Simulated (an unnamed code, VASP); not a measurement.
**Cross-check of In32O49 (start site: O_i (6-fold void)) between VASP and the unnamed code**

One calculation is typed for both programs; each brings its own data sets. How far apart do they land? Of the first pair: The structure shown is the start of the unnamed-code relaxation below; VASP solves that cell, so the two are compared at the walk's first step.

Method: plane waves, with VASP 6.6.1 beside it; r2SCAN, in the unnamed code.

**1. The structure**

The cell holds 81 atoms: 32 In and 49 O. Its edges and angles: a = 11.607 Å, b = 11.607 Å, c = 11.607 Å, α = 56.7°, β = 56.7°, γ = 56.7°. It derives from In2O3 (In2O3 (R-3c)). Nearest the centre at fractional (0.267, 0.221, 0.262): O81 at 0.05 Å, O36 at 2.07 Å, In3 at 2.09 Å, In1 at 2.10 Å, O35 at 2.14 Å, O34 at 2.32 Å, O38 at 2.32 Å, O37 at 2.50 Å.

**2. The unnamed code: relaxation, r2SCAN**

The unnamed code runs on its PAW soft_1 files.

The two programs are compared at the cell with which this relaxation starts, whose forces are those of its first step.

Contents of input.yaml:

```yaml
crystal:
  lattice:
    - [5.50869564, 3.18044694, 9.70899243]
    - [-5.50869564, 3.18044694, 9.70899243]
    - [0.0, -6.36089379, 9.70899246]
  atoms:
    - { symbol: In, position: [0.32146709, 0.32146709, 0.32146709] }
    - { symbol: In, position: [0.42853291, 0.42853291, 0.42853291] }
    - { symbol: In, position: [0.17853291, 0.17853291, 0.17853291] }
    - { symbol: In, position: [0.07146709, 0.07146709, 0.07146709] }
    - { symbol: O, position: [0.02329443, 0.375, 0.22670557] }
    - { symbol: O, position: [0.375, 0.22670557, 0.02329443] }
    - { symbol: O, position: [0.22670557, 0.02329443, 0.375] }
    - { symbol: O, position: [0.47670557, 0.125, 0.27329443] }
    - { symbol: O, position: [0.27329443, 0.47670557, 0.125] }
    - { symbol: O, position: [0.125, 0.27329443, 0.47670557] }
    - { symbol: In, position: [0.32146709, 0.32146709, 0.82146709] }
    - { symbol: In, position: [0.42853291, 0.42853291, 0.92853291] }
    - { symbol: In, position: [0.17853291, 0.17853291, 0.67853291] }
    - { symbol: In, position: [0.07146709, 0.07146709, 0.57146709] }
    - { symbol: O, position: [0.02329443, 0.375, 0.72670557] }
    - { symbol: O, position: [0.375, 0.22670557, 0.52329443] }
    - { symbol: O, position: [0.22670557, 0.02329443, 0.875] }
    - { symbol: O, position: [0.47670557, 0.125, 0.77329443] }
    - { symbol: O, position: [0.27329443, 0.47670557, 0.625] }
    - { symbol: O, position: [0.125, 0.27329443, 0.97670557] }
    - { symbol: In, position: [0.32146709, 0.82146709, 0.32146709] }
    - { symbol: In, position: [0.42853291, 0.92853291, 0.42853291] }
    - { symbol: In, position: [0.17853291, 0.67853291, 0.17853291] }
    - { symbol: In, position: [0.07146709, 0.57146709, 0.07146709] }
    - { symbol: O, position: [0.02329443, 0.875, 0.22670557] }
    - { symbol: O, position: [0.375, 0.72670557, 0.02329443] }
    - { symbol: O, position: [0.22670557, 0.52329443, 0.375] }
    - { symbol: O, position: [0.47670557, 0.625, 0.27329443] }
    - { symbol: O, position: [0.27329443, 0.97670557, 0.125] }
    - { symbol: O, position: [0.125, 0.77329443, 0.47670557] }
    - { symbol: In, position: [0.32146709, 0.82146709, 0.82146709] }
    - { symbol: In, position: [0.42853291, 0.92853291, 0.92853291] }
    - { symbol: In, position: [0.17853291, 0.67853291, 0.67853291] }
    - { symbol: In, position: [0.07146709, 0.57146709, 0.57146709] }
    - { symbol: O, position: [0.02329443, 0.875, 0.72670557] }
    - { symbol: O, position: [0.375, 0.72670557, 0.52329443] }
    - { symbol: O, position: [0.22670557, 0.52329443, 0.875] }
    - { symbol: O, position: [0.47670557, 0.625, 0.77329443] }
    - { symbol: O, position: [0.27329443, 0.97670557, 0.625] }
    - { symbol: O, position: [0.125, 0.77329443, 0.97670557] }
    - { symbol: In, position: [0.82146709, 0.32146709, 0.32146709] }
    - { symbol: In, position: [0.92853291, 0.42853291, 0.42853291] }
    - { symbol: In, position: [0.67853291, 0.17853291, 0.17853291] }
    - { symbol: In, position: [0.57146709, 0.07146709, 0.07146709] }
    - { symbol: O, position: [0.52329443, 0.375, 0.22670557] }
    - { symbol: O, position: [0.875, 0.22670557, 0.02329443] }
    - { symbol: O, position: [0.72670557, 0.02329443, 0.375] }
    - { symbol: O, position: [0.97670557, 0.125, 0.27329443] }
    - { symbol: O, position: [0.77329443, 0.47670557, 0.125] }
    - { symbol: O, position: [0.625, 0.27329443, 0.47670557] }
    - { symbol: In, position: [0.82146709, 0.32146709, 0.82146709] }
    - { symbol: In, position: [0.92853291, 0.42853291, 0.92853291] }
    - { symbol: In, position: [0.67853291, 0.17853291, 0.67853291] }
    - { symbol: In, position: [0.57146709, 0.07146709, 0.57146709] }
    - { symbol: O, position: [0.52329443, 0.375, 0.72670557] }
    - { symbol: O, position: [0.875, 0.22670557, 0.52329443] }
    - { symbol: O, position: [0.72670557, 0.02329443, 0.875] }
    - { symbol: O, position: [0.97670557, 0.125, 0.77329443] }
    - { symbol: O, position: [0.77329443, 0.47670557, 0.625] }
    - { symbol: O, position: [0.625, 0.27329443, 0.97670557] }
    - { symbol: In, position: [0.82146709, 0.82146709, 0.32146709] }
    - { symbol: In, position: [0.92853291, 0.92853291, 0.42853291] }
    - { symbol: In, position: [0.67853291, 0.67853291, 0.17853291] }
    - { symbol: In, position: [0.57146709, 0.57146709, 0.07146709] }
    - { symbol: O, position: [0.52329443, 0.875, 0.22670557] }
    - { symbol: O, position: [0.875, 0.72670557, 0.02329443] }
    - { symbol: O, position: [0.72670557, 0.52329443, 0.375] }
    - { symbol: O, position: [0.97670557, 0.625, 0.27329443] }
    - { symbol: O, position: [0.77329443, 0.97670557, 0.125] }
    - { symbol: O, position: [0.625, 0.77329443, 0.47670557] }
    - { symbol: In, position: [0.82146709, 0.82146709, 0.82146709] }
    - { symbol: In, position: [0.92853291, 0.92853291, 0.92853291] }
    - { symbol: In, position: [0.67853291, 0.67853291, 0.67853291] }
    - { symbol: In, position: [0.57146709, 0.57146709, 0.57146709] }
    - { symbol: O, position: [0.52329443, 0.875, 0.72670557] }
    - { symbol: O, position: [0.875, 0.72670557, 0.52329443] }
    - { symbol: O, position: [0.72670557, 0.52329443, 0.875] }
    - { symbol: O, position: [0.97670557, 0.625, 0.77329443] }
    - { symbol: O, position: [0.77329443, 0.97670557, 0.625] }
    - { symbol: O, position: [0.625, 0.77329443, 0.97670557] }
    - { symbol: O, position: [0.266581, 0.22134, 0.262079] }
  host:
    repeats: [2, 2, 2]
    atoms:
      - { symbol: In, position: [0.64293419, 0.64293419, 0.64293419] }
      - { symbol: In, position: [0.85706581, 0.85706581, 0.85706581] }
      # ... 8 more atoms of the perfect host
basis:
  ecutwfc: 500
  xc_grid: 2
hamiltonian:
  xc: r2scan
  pseudopotentials: { kind: paw, paw: { folder: soft_1 } }
kpoints:
  mp_grid: { grid: [1, 1, 1], shift: [0.25, 0.25, 0.25] }
scf:
  occupations: { method: fermi_dirac, width: 0.01 }
  max_iter: 80
output:
  forces: true
  charged_corrections:
    epsilon: [5.22, 5.22, 4.98]
    static_epsilon: [12.14, 12.14, 15.15]
    defect_position: [0.266581, 0.22134, 0.262079]
relax:
  f_tol: 0.02
  max_steps: 80
  random_displacement: { amplitude: 0.05, seed: 4188 }
checkpoint:
  write: "../q0.relax_smeared.run"
  compress: false
  write_wavefunctions: true
  write_every: 100000
```

Started as:

```sh
> dft run input.yaml --threads 32 --pin off --max-ram 56524MiB --backend cuda --events-out ev --progress --plain --runs-dir out --max-vram 78GiB
```

Numbers of over 12 decimals in the logs are rounded to 6 here.

Log:

```text
Engine: dft, aarch64-unknown-linux-gnu
Pseudopotentials: kind: paw
Pseudopotential: In, paw, valence charge 13, recommended cutoff 500 eV (meta_gga), soft_1/In.paw
Pseudopotential: O, paw, valence charge 6, recommended cutoff 500 eV (meta_gga), soft_1/O.paw
Functional definition: r2SCAN
  parameter k0 = 0.174
  parameter k1 = 0.065
  parameter a1 = 4.9479
  exchange = r2scan_x(k0 = k0, k1 = k1, a1 = a1)
  correlation = r2scan_c
[...]
Crystal: 81 atoms, lattice volume = 1020.616 Å³
Basis set: ecut = 500 eV, 25859 PW (Γ), exchange–correlation on 180×180×180 points (8 copies of the dense FFT grid, shifted against one another)
Bands: 436, of which v1, the nominal top of the filled ones, is band 355 counted from 1 (354 counted from 0)
Symmetry: 1 space group operations
k-points: 1
Non-local potential: In, projectors of the file, l = 0: 2, l = 1: 2, l = 2: 2, l = 3: 1
Non-local potential: O, projectors of the file, l = 0: 2, l = 1: 2, l = 2: 1
PAW form: soft (Blöchl's): semilocal exchange-correlation on the pseudo side does not see the compensation charge
PAW frozen core: In, regenerated for the run's functional (the file was generated under x = pbe(κ = 0.804, μ = 0.219515), c = pbe(β = 0.066725))
PAW frozen core: O, regenerated for the run's functional (the file was generated under x = pbe(κ = 0.804, μ = 0.219515), c = pbe(β = 0.066725))
PAW one-centre angular grid: In, 590 points (default); XC on 160 Gauss nodes
PAW one-centre angular grid: O, 302 points (default); XC on 160 Gauss nodes
Initial density: superposition of atomic densities (chi_scale 0.1, normalization cell, long waves kept (reshape's long-wave potential 0.29 eV rms))
Initial wavefunctions: pseudopotential atomic-orbital guess
[...]
Functional: x = r2scan, c = r2scan; τ floored in thin density (d = 2e-4 eV/Å³)
SCF iter   1: F=—  HF=-207461.716699 eV  |F-HF|=—  |Δ(HF+E_count)|=         —  Δρ=8.81e-2  dr2=8.93e1  dr2_τ=4.96e0  ethr=3.10e-3  ⟨swp⟩=6.0  Hψ=1634  notcnv=0  defer=3
preconditioner: auto → Resta (q_TF=auto, 2.568 Å⁻¹)  ε∞=4.0  [insulator: Δε(μ)=0.838 eV  Ē_g=17.742 eV  σ=0.010 eV  W_gap=1.00  n_scr=294 (ndim 8)  ℏωp=31.0 eV  f_vac=0.000  D(μ)=0.00/eV (n_scr^D=0)  ε∞_Penn≈4.0]
SCF iter   2: F=—  HF=-207460.996489 eV  |F-HF|=—  |Δ(HF+E_count)|=   7.20e-1  Δρ=7.36e-2  dr2=5.89e1  dr2_τ=5.51e0  ethr=3.10e-3  ⟨swp⟩=3.0  Hψ=1015  notcnv=0  defer=75
preconditioner: auto → Kerker (q_TF=auto, 2.568 Å⁻¹)  [metal: Δε(μ)=0.018 eV  Ē_g=17.506 eV  σ=0.010 eV  W_gap=0.42  n_scr=294 (ndim 8)  ℏωp=31.0 eV  f_vac=0.000  D(μ)=87.72/eV (n_scr^D=1032)]
[...]
SCF 1 converged in 20 iterations: F = -207452.707453 eV  dr2 = 6.24e-6
  greatest PAW one-centre occupation: 0.990 electrons in one spin orbital (limit 2), on the In atom at site 31 (counted from 0), in its partial waves of l = 2
relax step   1: F+E_penalty+E_count = -207452.70745262 eV  Δ(F+E_penalty+E_count) = +0.000e0 eV  max|allowed force component| = 1.600e0 eV/Å  Δτ_max = 0.0000 Å  (20 SCF iters, dr2 threshold 1.00e-5 eV, accepted)
[... from here on, the SCF cycles and remarks between the steps are left out ...]
relax step   2: F+E_penalty+E_count = -207454.63841662 eV  Δ(F+E_penalty+E_count) = -1.931e0 eV  max|allowed force component| = 5.366e-1 eV/Å  Δτ_max = 0.1960 Å  (13 SCF iters, dr2 threshold 1.00e-4 eV, accepted)
relax step   3: F+E_penalty+E_count = -207455.23854260 eV  Δ(F+E_penalty+E_count) = -6.001e-1 eV  max|allowed force component| = 1.967e0 eV/Å  Δτ_max = 0.2000 Å  (9 SCF iters, dr2 threshold 1.80e-5 eV, accepted)
relax step   4: F+E_penalty+E_count = -207455.83618648 eV  Δ(F+E_penalty+E_count) = -5.976e-1 eV  max|allowed force component| = 2.555e0 eV/Å  Δτ_max = 0.1947 Å  (7 SCF iters, dr2 threshold 1.00e-4 eV, accepted)
relax step   5: F+E_penalty+E_count = -207456.28478329 eV  Δ(F+E_penalty+E_count) = -4.486e-1 eV  max|allowed force component| = 1.144e0 eV/Å  Δτ_max = 0.1974 Å  (6 SCF iters, dr2 threshold 1.00e-4 eV, accepted)
relax step   6: F+E_penalty+E_count = -207456.49492582 eV  Δ(F+E_penalty+E_count) = -2.101e-1 eV  max|allowed force component| = 1.857e0 eV/Å  Δτ_max = 0.1963 Å  (6 SCF iters, dr2 threshold 1.00e-4 eV, accepted)
relax step   7: F+E_penalty+E_count = -207456.74009353 eV  Δ(F+E_penalty+E_count) = -2.452e-1 eV  max|allowed force component| = 6.043e-1 eV/Å  Δτ_max = 0.2000 Å  (6 SCF iters, dr2 threshold 1.00e-4 eV, accepted)
relax step   8: F+E_penalty+E_count = -207456.85461303 eV  Δ(F+E_penalty+E_count) = -1.145e-1 eV  max|allowed force component| = 3.227e-1 eV/Å  Δτ_max = 0.2000 Å  (6 SCF iters, dr2 threshold 3.87e-5 eV, accepted)
relax step   9: F+E_penalty+E_count = -207456.95194397 eV  Δ(F+E_penalty+E_count) = -9.733e-2 eV  max|allowed force component| = 9.189e-1 eV/Å  Δτ_max = 0.1955 Å  (7 SCF iters, dr2 threshold 1.10e-5 eV, accepted)
relax step  10: F+E_penalty+E_count = -207457.10126624 eV  Δ(F+E_penalty+E_count) = -1.493e-1 eV  max|allowed force component| = 7.593e-1 eV/Å  Δτ_max = 0.2000 Å  (6 SCF iters, dr2 threshold 1.00e-4 eV, accepted)
relax step  11: F+E_penalty+E_count = -207457.19251857 eV  Δ(F+E_penalty+E_count) = -9.125e-2 eV  max|allowed force component| = 1.060e-1 eV/Å  Δτ_max = 0.1822 Å  (6 SCF iters, dr2 threshold 1.00e-4 eV, accepted)
relax step  12: F+E_penalty+E_count = -207457.19407442 eV  Δ(F+E_penalty+E_count) = -1.556e-3 eV  max|allowed force component| = 1.939e-2 eV/Å  Δτ_max = 0.0114 Å  (6 SCF iters, dr2 threshold 7.03e-7 eV, accepted)
relax step  13: F+E_penalty+E_count = -207457.19407469 eV  Δ(F+E_penalty+E_count) = -2.775e-7 eV  max|allowed force component| = 1.947e-2 eV/Å  Δτ_max = 0.0000 Å  (2 SCF iters, accepted)
[...]
SCF converged after 2 iterations
[...]
- { symbol: O, position: [0.019894, 0.879385, 0.224609] }
    - { symbol: O, position: [0.373245, 0.729466, 0.021888] }
    - { symbol: O, position: [0.223535, 0.533206, 0.371973] }
    - { symbol: O, position: [0.475272, 0.626482, 0.271901] }
    - { symbol: O, position: [0.273831, 0.977656, 0.122910] }
    - { symbol: O, position: [0.122012, 0.773639, 0.477123] }
    - { symbol: In, position: [0.319727, 0.821875, 0.821013] }
    - { symbol: In, position: [0.427830, 0.930343, 0.925205] }
    - { symbol: In, position: [0.175410, 0.679348, 0.679510] }
    - { symbol: In, position: [0.067709, 0.573551, 0.571793] }
    - { symbol: O, position: [0.020938, 0.875679, 0.726752] }
    - { symbol: O, position: [0.375175, 0.719758, 0.523629] }
    - { symbol: O, position: [0.224136, 0.525022, 0.875130] }
    - { symbol: O, position: [0.474137, 0.624265, 0.774696] }
    - { symbol: O, position: [0.268472, 0.976226, 0.626388] }
    - { symbol: O, position: [0.121666, 0.777218, 0.975147] }
    - { symbol: In, position: [0.821986, 0.322545, 0.319373] }
    - { symbol: In, position: [0.926063, 0.431060, 0.427538] }
    - { symbol: In, position: [0.683815, 0.181757, 0.175493] }
    - { symbol: In, position: [0.571722, 0.071190, 0.063472] }
    - { symbol: O, position: [0.519862, 0.375841, 0.226484] }
    - { symbol: O, position: [0.876708, 0.228146, 0.020348] }
    - { symbol: O, position: [0.731819, 0.025219, 0.373885] }
    - { symbol: O, position: [0.977314, 0.126201, 0.272448] }
    - { symbol: O, position: [0.770916, 0.477602, 0.124478] }
    - { symbol: O, position: [0.624283, 0.275212, 0.473336] }
    - { symbol: In, position: [0.819076, 0.322673, 0.821104] }
    - { symbol: In, position: [0.926775, 0.430257, 0.927794] }
    - { symbol: In, position: [0.676553, 0.179395, 0.675043] }
    - { symbol: In, position: [0.567358, 0.074872, 0.567473] }
    - { symbol: O, position: [0.522568, 0.373482, 0.727305] }
    - { symbol: O, position: [0.872943, 0.228388, 0.522232] }
    - { symbol: O, position: [0.726787, 0.024745, 0.870536] }
    - { symbol: O, position: [0.973635, 0.126432, 0.773557] }
    - { symbol: O, position: [0.771961, 0.475603, 0.625649] }
    - { symbol: O, position: [0.623271, 0.272756, 0.979039] }
    - { symbol: In, position: [0.815838, 0.825260, 0.321837] }
    - { symbol: In, position: [0.927122, 0.930248, 0.428543] }
    - { symbol: In, position: [0.676142, 0.679921, 0.178568] }
    - { symbol: In, position: [0.568631, 0.573015, 0.071029] }
[...]
- { symbol: O, position: [0.624620, 0.767633, 0.478509] }
    - { symbol: In, position: [0.819397, 0.822628, 0.820425] }
    - { symbol: In, position: [0.926155, 0.930135, 0.928093] }
    - { symbol: In, position: [0.676298, 0.678864, 0.678125] }
    - { symbol: In, position: [0.571852, 0.567137, 0.573504] }
    - { symbol: O, position: [0.521064, 0.877336, 0.723094] }
    - { symbol: O, position: [0.872074, 0.727816, 0.523038] }
    - { symbol: O, position: [0.723728, 0.524528, 0.875209] }
    - { symbol: O, position: [0.973873, 0.626437, 0.773340] }
    - { symbol: O, position: [0.770487, 0.977666, 0.624863] }
    - { symbol: O, position: [0.622725, 0.775291, 0.976276] }
    - { symbol: O, position: [0.414433, 0.164853, 0.240391] }
```

Wall time 12 s (1 × NVIDIA GB200 (shared by up to 2 runs) with 32 threads of Arm Neoverse V2, shared host); peak memory 2 GiB.

[end of part 1 of 2]

[Lines on the potential files, build, host, timing and source positions are cut from VASP's logs without a mark.]

[Logs are printed without paths, hosts, clocks, repeated set-up lines and the standing remarks that a program may print on its own settings, such as how far it seeks lower states.]

[Hosts, paths, dates, database ids (printed as entryN), source tags and the programs' standing remarks are cut or masked in the printed files.]

[VASP runs that did not converge can be left out without a line of their own.]
